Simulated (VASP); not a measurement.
# LiMg (R-3m) in VASP: notebook

One crystal, LiMg, is run at these levels: PBEsol; tasks: single point, relaxation of cell and atoms.

Program: VASP 6.6.1. These are calculated values, not measurements. Logs are shortened: lines on timing, memory, paths and dates and some standing lists are left out, and cuts for length are marked.

### 1 The structure

It takes space group R-3m (No. 166, trigonal). Conventional cell: a = 3.097 Å, b = 3.097 Å, c = 15.051 Å, α = 90.00°, β = 90.00°, γ = 120.00°. Li (site symmetry -3m) has 6 Mg at 3.08 Å and 6 Li at 3.10 Å as nearest neighbours. Around Mg (site symmetry -3m) lie 6 Li at 3.08 Å and 6 Mg at 3.10 Å.

The cell comes from a database or a generator and needn't be the stable form of this composition.

### 2 Single point, PBEsol

INCAR

```
  PREC = Accurate
  ENCUT = 520
  EDIFF = 1E-6
  ISMEAR = 0
  SIGMA = 0.1
  LREAL = False
  LASPH = True
  NELM = 100
  ALGO = Normal
  ISIF = 2
  LWAVE = False
  LCHARG = False
  GGA = PS
  NBANDS = 10
```

KPOINTS

```
regular mesh
0
Gamma
  15 15 15
```

POSCAR

```
LiMg
1.0
    1.5483001609      0.8939115147      5.0170866232
   -1.5483001609      0.8939115147      5.0170866232
    0.0000000000     -1.7878230293      5.0170866232
Li Mg
1 1
Direct
    0.0000000000      0.0000000000      0.0000000000
    0.5000000000      0.5000000000      0.5000000000
```

Potentials or basis: VASP PAW PBE potentials, release 64 (Li_sv, Mg).

The run is started by

```console
$ cat potpaw_PBE.64/Li_sv/POTCAR potpaw_PBE.64/Mg/POTCAR > POTCAR
$ mpirun -np 1 vasp_std > vasp.out
```

OUTCAR:

```text
PREC = Accurate
   ENCUT = 520
   EDIFF = 1E-6
   ISMEAR = 0
   LREAL = False
   LASPH = True
   NELM = 100
   ISIF = 2
   GGA = PS

 ion  position               nearest neighbor table
   1  0.000  0.000  0.000-   2 3.08   2 3.08   2 3.08   2 3.08   2 3.08   2 3.08
   2  0.500  0.500  0.500-   1 3.08   1 3.08   1 3.08   1 3.08   1 3.08   1 3.08

  LATTYP: Found a trigonal (rhomboedric) cell.
 ALAT       =     5.3261120312
 COS(alpha) =     0.8309871524

  Lattice vectors:

 A1 = (   1.5483001609,   0.8939115147,   5.0170866232)
 A2 = (  -1.5483001609,   0.8939115147,   5.0170866232)
 A3 = (   0.0000000000,  -1.7878230293,   5.0170866232)

Analysis of symmetry for initial positions (statically):
=====================================================================
 Subroutine PRICEL returns:
 Original cell was already a primitive cell.

 Routine SETGRP: Setting up the symmetry group for a
 trigonal (rhombohedral) supercell.

 Subroutine GETGRP returns: Found 12 space group operations
 (whereof 12 operations were pure point group operations)
 out of a pool of 12 trial point group operations.

The static configuration has the point symmetry D_3d.

Analysis of symmetry for dynamics (positions and initial velocities):
=====================================================================
 Subroutine PRICEL returns:
 Original cell was already a primitive cell.

 Routine SETGRP: Setting up the symmetry group for a
 trigonal (rhombohedral) supercell.

 Subroutine GETGRP returns: Found 12 space group operations
 (whereof 12 operations were pure point group operations)
 out of a pool of 12 trial point group operations.

The dynamic configuration has the point symmetry D_3d.

 Subroutine INISYM returns: Found 12 space group operations
 (whereof 12 operations are pure point group operations),
 and found     1 'primitive' translations

----------------------------------------------------------------------------------------

                                     Primitive cell

  volume of cell :      41.6632

  direct lattice vectors                    reciprocal lattice vectors
     1.548300161  0.893911515  5.017086623     0.322934798  0.186446493  0.066439621
    -1.548300161  0.893911515  5.017086623    -0.322934798  0.186446493  0.066439621
     0.000000000 -1.787823029  5.017086623     0.000000000 -0.372892985  0.066439621

  length of vectors
     5.326112031  5.326112031  5.326112031     0.378765629  0.378765629  0.378765629

  position of ions in fractional coordinates (direct lattice)
     0.000000000  0.000000000  0.000000000
     0.500000000  0.500000000  0.500000000

  ion indices of the primitive-cell ions
   primitive index   ion index
                 1           1
                 2           2

----------------------------------------------------------------------------------------

 KPOINTS: regular mesh

Automatic generation of k-mesh.
 Grid dimensions read from file:
 generate k-points for:   15   15   15

 Generating k-lattice:

  Cartesian coordinates                     Fractional coordinates (reciprocal lattice)
     0.021528987  0.012429766  0.004429308     0.066666667  0.000000000  0.000000000
    -0.021528987  0.012429766  0.004429308     0.000000000  0.066666667  0.000000000
     0.000000000 -0.024859532  0.004429308    -0.000000000 -0.000000000  0.066666667

  Length of vectors
     0.025251042  0.025251042  0.025251042

  Shift w.r.t. Gamma in fractional coordinates (k-lattice)
     0.000000000  0.000000000  0.000000000

 Subroutine IBZKPT returns following result:
 ===========================================

 Found    344 irreducible k-points:

 Following reciprocal coordinates:
            Coordinates               Weight
  0.000000  0.000000  0.000000      1.000000
  0.066667  0.000000  0.000000      6.000000
  0.133333  0.000000  0.000000      6.000000
  0.200000 -0.000000  0.000000      6.000000
  0.266667  0.000000  0.000000      6.000000
  0.333333 -0.000000  0.000000      6.000000
[... 16 lines left out ...]
  0.133333  0.133333  0.000000      6.000000
  0.200000  0.133333  0.000000     12.000000
 [... further k-points ...]
   k-points           NKPTS =    344   k-points in BZ     NKDIM =    344   number of bands    NBANDS=     10
   number of dos      NEDOS =    301   number of ions     NIONS =      2
   total plane-waves  NPLWV =  64000
   dimension x,y,z NGX =    40 NGY =   40 NGZ =   40
   dimension x,y,z NGXF=    80 NGYF=   80 NGZF=   80
   ions per type =               1   1
   NGX,Y,Z   is equivalent  to a cutoff of  12.49, 12.49, 12.49 a.u.
   NGXF,Y,Z  is equivalent  to a cutoff of  24.97, 24.97, 24.97 a.u.
 SYSTEM =  unknown system
   PREC   = accura    normal or accurate (medium, high low for compatibility)
   ISTART =      0    job   : 0-new  1-cont  2-samecut
   ICHARG =      2    charge: 1-file 2-atom 10-const
   ISPIN  =      1    spin polarized calculation?
   LNONCOLLINEAR =      F non collinear calculations
   LSORBIT =      F    spin-orbit coupling
   LASPH  =      T    aspherical Exc in radial PAW
   ENCUT  =  520.0 eV  38.22 Ry    6.18 a.u.   9.90  9.90  9.90*2*pi/ulx,y,z
   NELM   =    100;   NELMIN=  2; NELMDL= -5     # of ELM steps
   EDIFF  = 0.1E-05   stopping-criterion for ELM
   LREAL  =      F    real-space projection
   EDIFFG = 0.1E-04   stopping-criterion for IOM
   NSW    =      0    number of steps for IOM
   IBRION =     -1    ionic relax: 0-MD 1-quasi-New 2-CG
   NFREE  =      0    steps in history (QN), initial steepest desc. (CG)
   ISIF   =      2    stress and relaxation
   ISYM   =      2    0-nonsym 1-usesym 2-fastsym
   POTIM  = 0.5000    time-step for ionic-motion
   TEBEG  =    0.0;   TEEND  =   0.0 temperature during run
   PSTRESS=    0.0 pullay stress
   NELECT =       5.0000    total number of electrons
   NUPDOWN=      -1.0000    fix difference up-down
   EMIN   =  10.00;   EMAX   =-10.00  energy-range for DOS
   EFERMI =   0.00;   METHOD = LEGACY
   ISMEAR =     0;   SIGMA  =   0.10  broadening in eV -4-tet -1-fermi 0-gaus
   EFERMI_NEDOS =   21; number of points for ismear=-14 and -15
   IALGO  =     38    algorithm
   IMIX   =      4    mixing-type and parameters
     AMIX     =   0.40;   BMIX     =  1.00
     AMIX_MAG =   1.60;   BMIX_MAG =  1.00
  volume/ion in A,a.u.               =      20.83       140.58
  Fermi-wavevector in a.u.,A,eV,Ry     =   0.807509  1.525971  8.871959  0.652071
  Thomas-Fermi vector in A             =   1.916141
   LORBIT       =      0    0 simple, 1 ext, 2 COOP (PROOUT), +10 PAW based schemes
   GGA     = PS    functional components
   LHFCALC =     F    Hartree Fock is set to
   AEXX    =    0.0000 exact exchange contribution
   IVDW    =     0    specifies the selected vdW correction
   LEPSILON=     F    determine dielectric tensor
   LRPA    =     F    only Hartree local field effects (RPA)
 non-spin polarized calculation
 Gauss-broadening in eV      SIGMA  =   0.10
  energy-cutoff  :      520.00
  volume of cell :       41.66
 maximum number of plane-waves:      1137
   NGX = 19   NGY = 19   NGZ = 19

 number of electron       5.0000004 magnetization

 Free energy of the ion-electron system (eV)
  ---------------------------------------------------
  ext. energy  EPLUGINS =         0.00000000
  ---------------------------------------------------
  free energy    TOTEN  =        -3.75945018 eV

  energy without entropy =       -3.75549300  energy(sigma->0) =       -3.75747159

 E-fermi :   1.6985     XC(G=0):  -7.9465

 val. band max:        1.6836205585   @ k =   0.3333   0.1333   0.0000
 cond. band min:       1.7069329546   @ k =  -0.4000  -0.4667   0.1333
 fundamental gap:      0.0233123961
 Fermi energy:         1.6985113575

 k-point     1 :       0.0000    0.0000    0.0000
  band No.  band energies     occupation
      1     -44.0020      2.00000
      2      -4.0395      2.00000
      3       0.8828      2.00000
      4       2.9220      0.00000
      5      14.2225      0.00000
      6      14.2225      0.00000
      7      14.6669      0.00000
      8      14.6669      0.00000
      9      16.1520      0.00000
     10      16.8440      0.00000

 k-point     2 :       0.0667    0.0000    0.0000
  band No.  band energies     occupation
      1     -44.0016      2.00000
      2      -3.9499      2.00000
      3       0.9484      2.00000
      4       3.0062      0.00000
      5      12.8559      0.00000
      6      13.5906      0.00000
      7      14.1954      0.00000
      8      14.7056      0.00000
      9      15.7147      0.00000
     10      16.4346      0.00000

 k-point     3 :       0.1333    0.0000    0.0000
  band No.  band energies     occupation
      1     -44.0002      2.00000
      2      -3.6814      2.00000
      3       1.1448      2.00000
      4       3.2542      0.00000
      5      10.8209      0.00000
      6      12.7903      0.00000
      7      12.8335      0.00000
      8      13.9936      0.00000
      9      14.7209      0.00000
     10      15.8075      0.00000

 k-point     4 :       0.2000   -0.0000    0.0000
  band No.  band energies     occupation
      1     -43.9982      2.00000
      2      -3.2359      2.00000
      3       1.4703      1.99875
      4       3.6432      0.00000
      5       8.8585      0.00000
      6      11.1743      0.00000
      7      12.0971      0.00000
      8      13.1502      0.00000
      9      13.9004      0.00000
     10      15.3865      0.00000

 k-point     5 :       0.2667    0.0000    0.0000
  band No.  band energies     occupation
      1     -43.9959      2.00000
      2      -2.6158      2.00000
      3       1.9196      0.00177
      4       4.0726      0.00000
      5       7.1545      0.00000
      6       9.5706      0.00000
      7      11.5443      0.00000
      8      12.4133      0.00000
      9      13.1795      0.00000
     10      14.8696      0.00000

 k-point     6 :       0.3333   -0.0000    0.0000
  band No.  band energies     occupation
      1     -43.9937      2.00000
      2      -1.8257      2.00000
      3       2.4644      0.00000
      4       4.0405      0.00000
      5       6.2340      0.00000
      6       8.1281      0.00000
      7      11.1397      0.00000
      8      11.8329      0.00000
      9      12.4643      0.00000
     10      13.2360      0.00000
[... 183 lines left out ...]
 k-point    21 :      -0.1333    0.0667   -0.0000
  band No.  band energies     occupation
      1     -43.9990      2.00000
      2      -3.4248      2.00000
      3       1.4698      1.99878
      4       3.3362      0.00000
      5       9.8245      0.00000
      6      11.4967      0.00000
      7      11.7854      0.00000
      8      12.8959      0.00000
      9      15.3812      0.00000
     10      16.1807      0.00000

 k-point    22 :      -0.0667    0.0667    0.0000
  band No.  band energies     occupation
      1     -44.0007      2.00000
      2      -3.7762      2.00000
      3       1.1447      2.00000
      4       3.0911      0.00000
      5      11.6466      0.00000
      6      12.4187      0.00000
      7      13.3098      0.00000
      8      13.9304      0.00000
      9      15.8231      0.00000
     10      16.0914      0.00000

 k-point    23 :       0.1333    0.1333    0.0000
  band No.  band energies     occupation
      1     -44.0002      2.00000
      2      -3.6599      2.00000
      3       0.9255      2.00000
      4       3.5463      0.00000
      5      11.1213      0.00000
      6      12.2191      0.00000
      7      12.3521      0.00000
      8      14.4058      0.00000
      9      14.9084      0.00000
     10      15.5817      0.00000

 k-point    24 :       0.2000    0.1333    0.0000
  band No.  band energies     occupation
      1     -43.9990      2.00000
      2      -3.3811      2.00000
      3       1.0355      2.00000
      4       3.9106      0.00000
      5      10.0132      0.00000
      6      11.1104      0.00000
      7      11.3865      0.00000
      8      13.5680      0.00000
      9      15.1096      0.00000
     10      15.8166      0.00000

 [... further k-points ...]

------------------------ aborting loop because EDIFF is reached ----------------------------------------

  FORCE on cell =-STRESS in cart. coord.  units (eV):
  Direction    XX          YY          ZZ          XY          YZ          ZX
  --------------------------------------------------------------------------------------
  -------------------------------------------------------------------------------------
  Total       -0.0150063     -0.0150063     -0.0087441      0.0000000     -0.0000000      0.0000000
  in kB       -0.5770731     -0.5770731     -0.3362597      0.0000000     -0.0000000      0.0000000
  external PRESSURE =      -0.4968020 kB  Pullay stress =       0.0000000 kB

 VOLUME and BASIS-vectors are now :
 -----------------------------------------------------------------------------
  energy-cutoff  :      520.00
  volume of cell :       41.66
      direct lattice vectors                 reciprocal lattice vectors
     1.548300161  0.893911515  5.017086623     0.322934798  0.186446493  0.066439621
    -1.548300161  0.893911515  5.017086623    -0.322934798  0.186446493  0.066439621
     0.000000000 -1.787823029  5.017086623     0.000000000 -0.372892985  0.066439621

 POSITION                                       TOTAL-FORCE (eV/Angst)
 -----------------------------------------------------------------------------------
      0.00000      0.00000      0.00000         0.000000     -0.000000     -0.000000
      0.00000      0.00000      7.52563         0.000000      0.000000      0.000000
 -----------------------------------------------------------------------------------
    total drift:                               -0.000000     -0.000000     -0.000000

  FREE ENERGIE OF THE ION-ELECTRON SYSTEM (eV)
  ---------------------------------------------------
  free  energy   TOTEN  =        -3.7594501787 eV

  energy  without entropy=       -3.7554929988  energy(sigma->0) =       -3.75747159
```

It took 1.8 min on 1 thread of Intel Xeon Platinum 8488C (Sapphire Rapids), shared host; peak memory 0.34 GiB.

What came out:

```yaml
Free_energy: -3.7595 eV
Band_gap_on_the_k_mesh: none (metal or under the smearing width)
```

Caveat: the cutoff is under 1.25 times the usual one of these potentials, so pressure, stress and relaxed cells hold a basis-set (Pulay) error; the PAW data sets were made with another functional, which shifts forces and pressure a little.

### 3 Relaxation of cell and atoms, PBEsol

This run uses another cell than the first one, of 21.03 Å³/atom, 1.009 times its volume.

INCAR

```
SYSTEM = LiMg
PREC     = Accurate       ! precision mode
ENCUT    = 600            ! plane-wave cutoff, eV
EDIFF    = 1E-6           ! SCF threshold, eV
ISMEAR   = 0              ! smearing method
SIGMA    = 0.1            ! smearing width, eV
LREAL    = .False.        ! projectors in reciprocal space
LASPH    = .True.         ! aspherical terms in the spheres
NELM     = 100            ! most SCF steps
ALGO     = Normal         ! electronic algorithm
ISIF     = 3              ! what is computed and relaxed
LWAVE    = .False.        ! write WAVECAR
LCHARG   = .False.        ! write CHGCAR
GGA      = PS             ! functional
IBRION   = 2              ! ionic algorithm
NSW      = 100            ! ionic steps
EDIFFG   = -0.005         ! ionic threshold
```

KPOINTS

```
regular mesh
0
Gamma
  15 15 15
  0 0 0
```

POSCAR

```
LiMg
1.0
    1.5457510101      0.8924397618      5.0810520986
   -1.5457510101      0.8924397618      5.0810520986
    0.0000000000     -1.7848795236      5.0810520986
Li Mg
1 1
Direct
    0.0000000000      0.0000000000      0.0000000000
    0.5000000000      0.5000000000      0.5000000000
```

Potentials or basis: VASP PAW PBE potentials, release 64 (Li_sv, Mg).

The run is started by

```console
$ cat potpaw_PBE.64/Li_sv/POTCAR potpaw_PBE.64/Mg/POTCAR > POTCAR
$ mpirun -np 1 vasp_std > vasp.out
```

It took 5.1 min on 1 thread of Intel Xeon Platinum 8488C (Sapphire Rapids), shared host; peak memory 0.44 GiB.

Results (log left out):

- Free energy: -3.7602 eV
- Relaxed volume: 20.77 Å³/atom
- Relaxed cell: a = 5.323 Å, b = 5.323 Å, c = 5.323 Å, α = 33.78°, β = 33.78°, γ = 33.78°
- Space group after relaxing (to 0.05 Å): R-3m (No. 166)
- Energy gained by relaxing: 0.7 meV/atom
- Ionic steps: 5
- Pressure after relaxing: 0.0 GPa
- Band gap on the k mesh: none (metal or under the smearing width)

The path:
```tsv
step	energy change (eV)	largest force (eV/Å)	pressure (GPa)	volume (Å³)
1	0.0000	0.0000	-0.26	42.06
2	-0.0008	0.0000	-0.16	41.85
3	-0.0013	0.0000	0.04	41.49
4	-0.0013	0.0000	0.04	41.51
5	-0.0014	0.0000	0.00	41.54
```

Final structure:
```
Li Mg
1.0
     1.54650    0.89287    5.01406
    -1.54650    0.89287    5.01406
     0.00000   -1.78574    5.01406
Li Mg
1 1
Direct
  0.00000 0.00000 0.00000
  0.50000 0.50000 0.50000
```

Levels at points of the mesh, in eV from the Fermi level:
| k point | band 1 | band 2 | band 3 | band 4 | band 5 | band 6 |
| --- | --- | --- | --- | --- | --- | --- |
| (0.00, 0.00, 0.00) | -45.69 | -5.75 | -0.82 | 1.22 | 12.56 | 12.56 |

Caveat: the cutoff is under 1.25 times the usual one of these potentials, so pressure, stress and relaxed cells hold a basis-set (Pulay) error; the PAW data sets were made with another functional, which shifts forces and pressure a little.

### 4 Single point, PBEsol

This run uses another cell than the first one, of 24.45 Å³/atom, 1.174 times its volume.

INCAR

```
SYSTEM = LiMg
PREC     = Accurate       ! precision mode
ENCUT    = 520            ! plane-wave cutoff, eV
EDIFF    = 1E-6           ! SCF threshold, eV
ISMEAR   = 0              ! smearing method
SIGMA    = 0.1            ! smearing width, eV
LREAL    = .False.        ! projectors in reciprocal space
LASPH    = .True.         ! aspherical terms in the spheres
NELM     = 100            ! most SCF steps
ALGO     = Normal         ! electronic algorithm
ISIF     = 2              ! what is computed and relaxed
LWAVE    = .False.        ! write WAVECAR
LCHARG   = .False.        ! write CHGCAR
GGA      = PS             ! functional
NBANDS   = 10             ! bands
```

KPOINTS is that of step 3.

POSCAR

```
LiMg
1.0
    1.6274730919      0.9396220277      5.3303701826
   -1.6274730919      0.9396220277      5.3303701826
    0.0000000000     -1.8792440555      5.3303701826
Li Mg
1 1
Direct
    0.0000000000      0.0000000000      0.0000000000
    0.5000000000      0.5000000000      0.5000000000
```

The run is started by

```console
$ cat potpaw_PBE.64/Li_sv/POTCAR potpaw_PBE.64/Mg/POTCAR > POTCAR
$ mpirun -np 1 vasp_std > vasp.out
```

Run time: 2.6 min. Hardware: 1 thread of Intel Xeon Platinum 8488C (Sapphire Rapids), shared host; peak memory 0.38 GiB.

The run converged. Its results:

```
Free energy            : -3.6828 eV
Band gap on the k mesh : none (metal or under the smearing width)
```

Levels at points of the mesh, in eV from the Fermi level:
```tsv
k point	band 1	band 2	band 3	band 4	band 5	band 6
(0.00, 0.00, 0.00)	-46.03	-5.29	-0.73	0.89	11.29	11.29
```

Caveat: the cutoff is under 1.25 times the usual one of these potentials, so pressure, stress and relaxed cells hold a basis-set (Pulay) error; the PAW data sets were made with another functional, which shifts forces and pressure a little.

### 5 Overview

```tsv
task	cell	cutoff (eV)	gap on the mesh (eV)
single point	R-3m, 20.83 Å³/atom	520	none
relaxation of cell and atoms	relaxed	600	none
single point	R-3m, 24.45 Å³/atom	520	none
```

Alike in all rows: level PBEsol; potentials or basis VASP PAW PBE potentials, release 64 (Li_sv, Mg); no spin polarisation; k mesh 15 × 15 × 15; smearing gaussian 0.1 eV.

Caveats: the cutoff is under 1.25 times the usual one of these potentials, so pressure, stress and relaxed cells hold a basis-set (Pulay) error; the PAW data sets were made with another functional, which shifts forces and pressure a little.

Absolute energies hang on the potentials; compare differences alone.
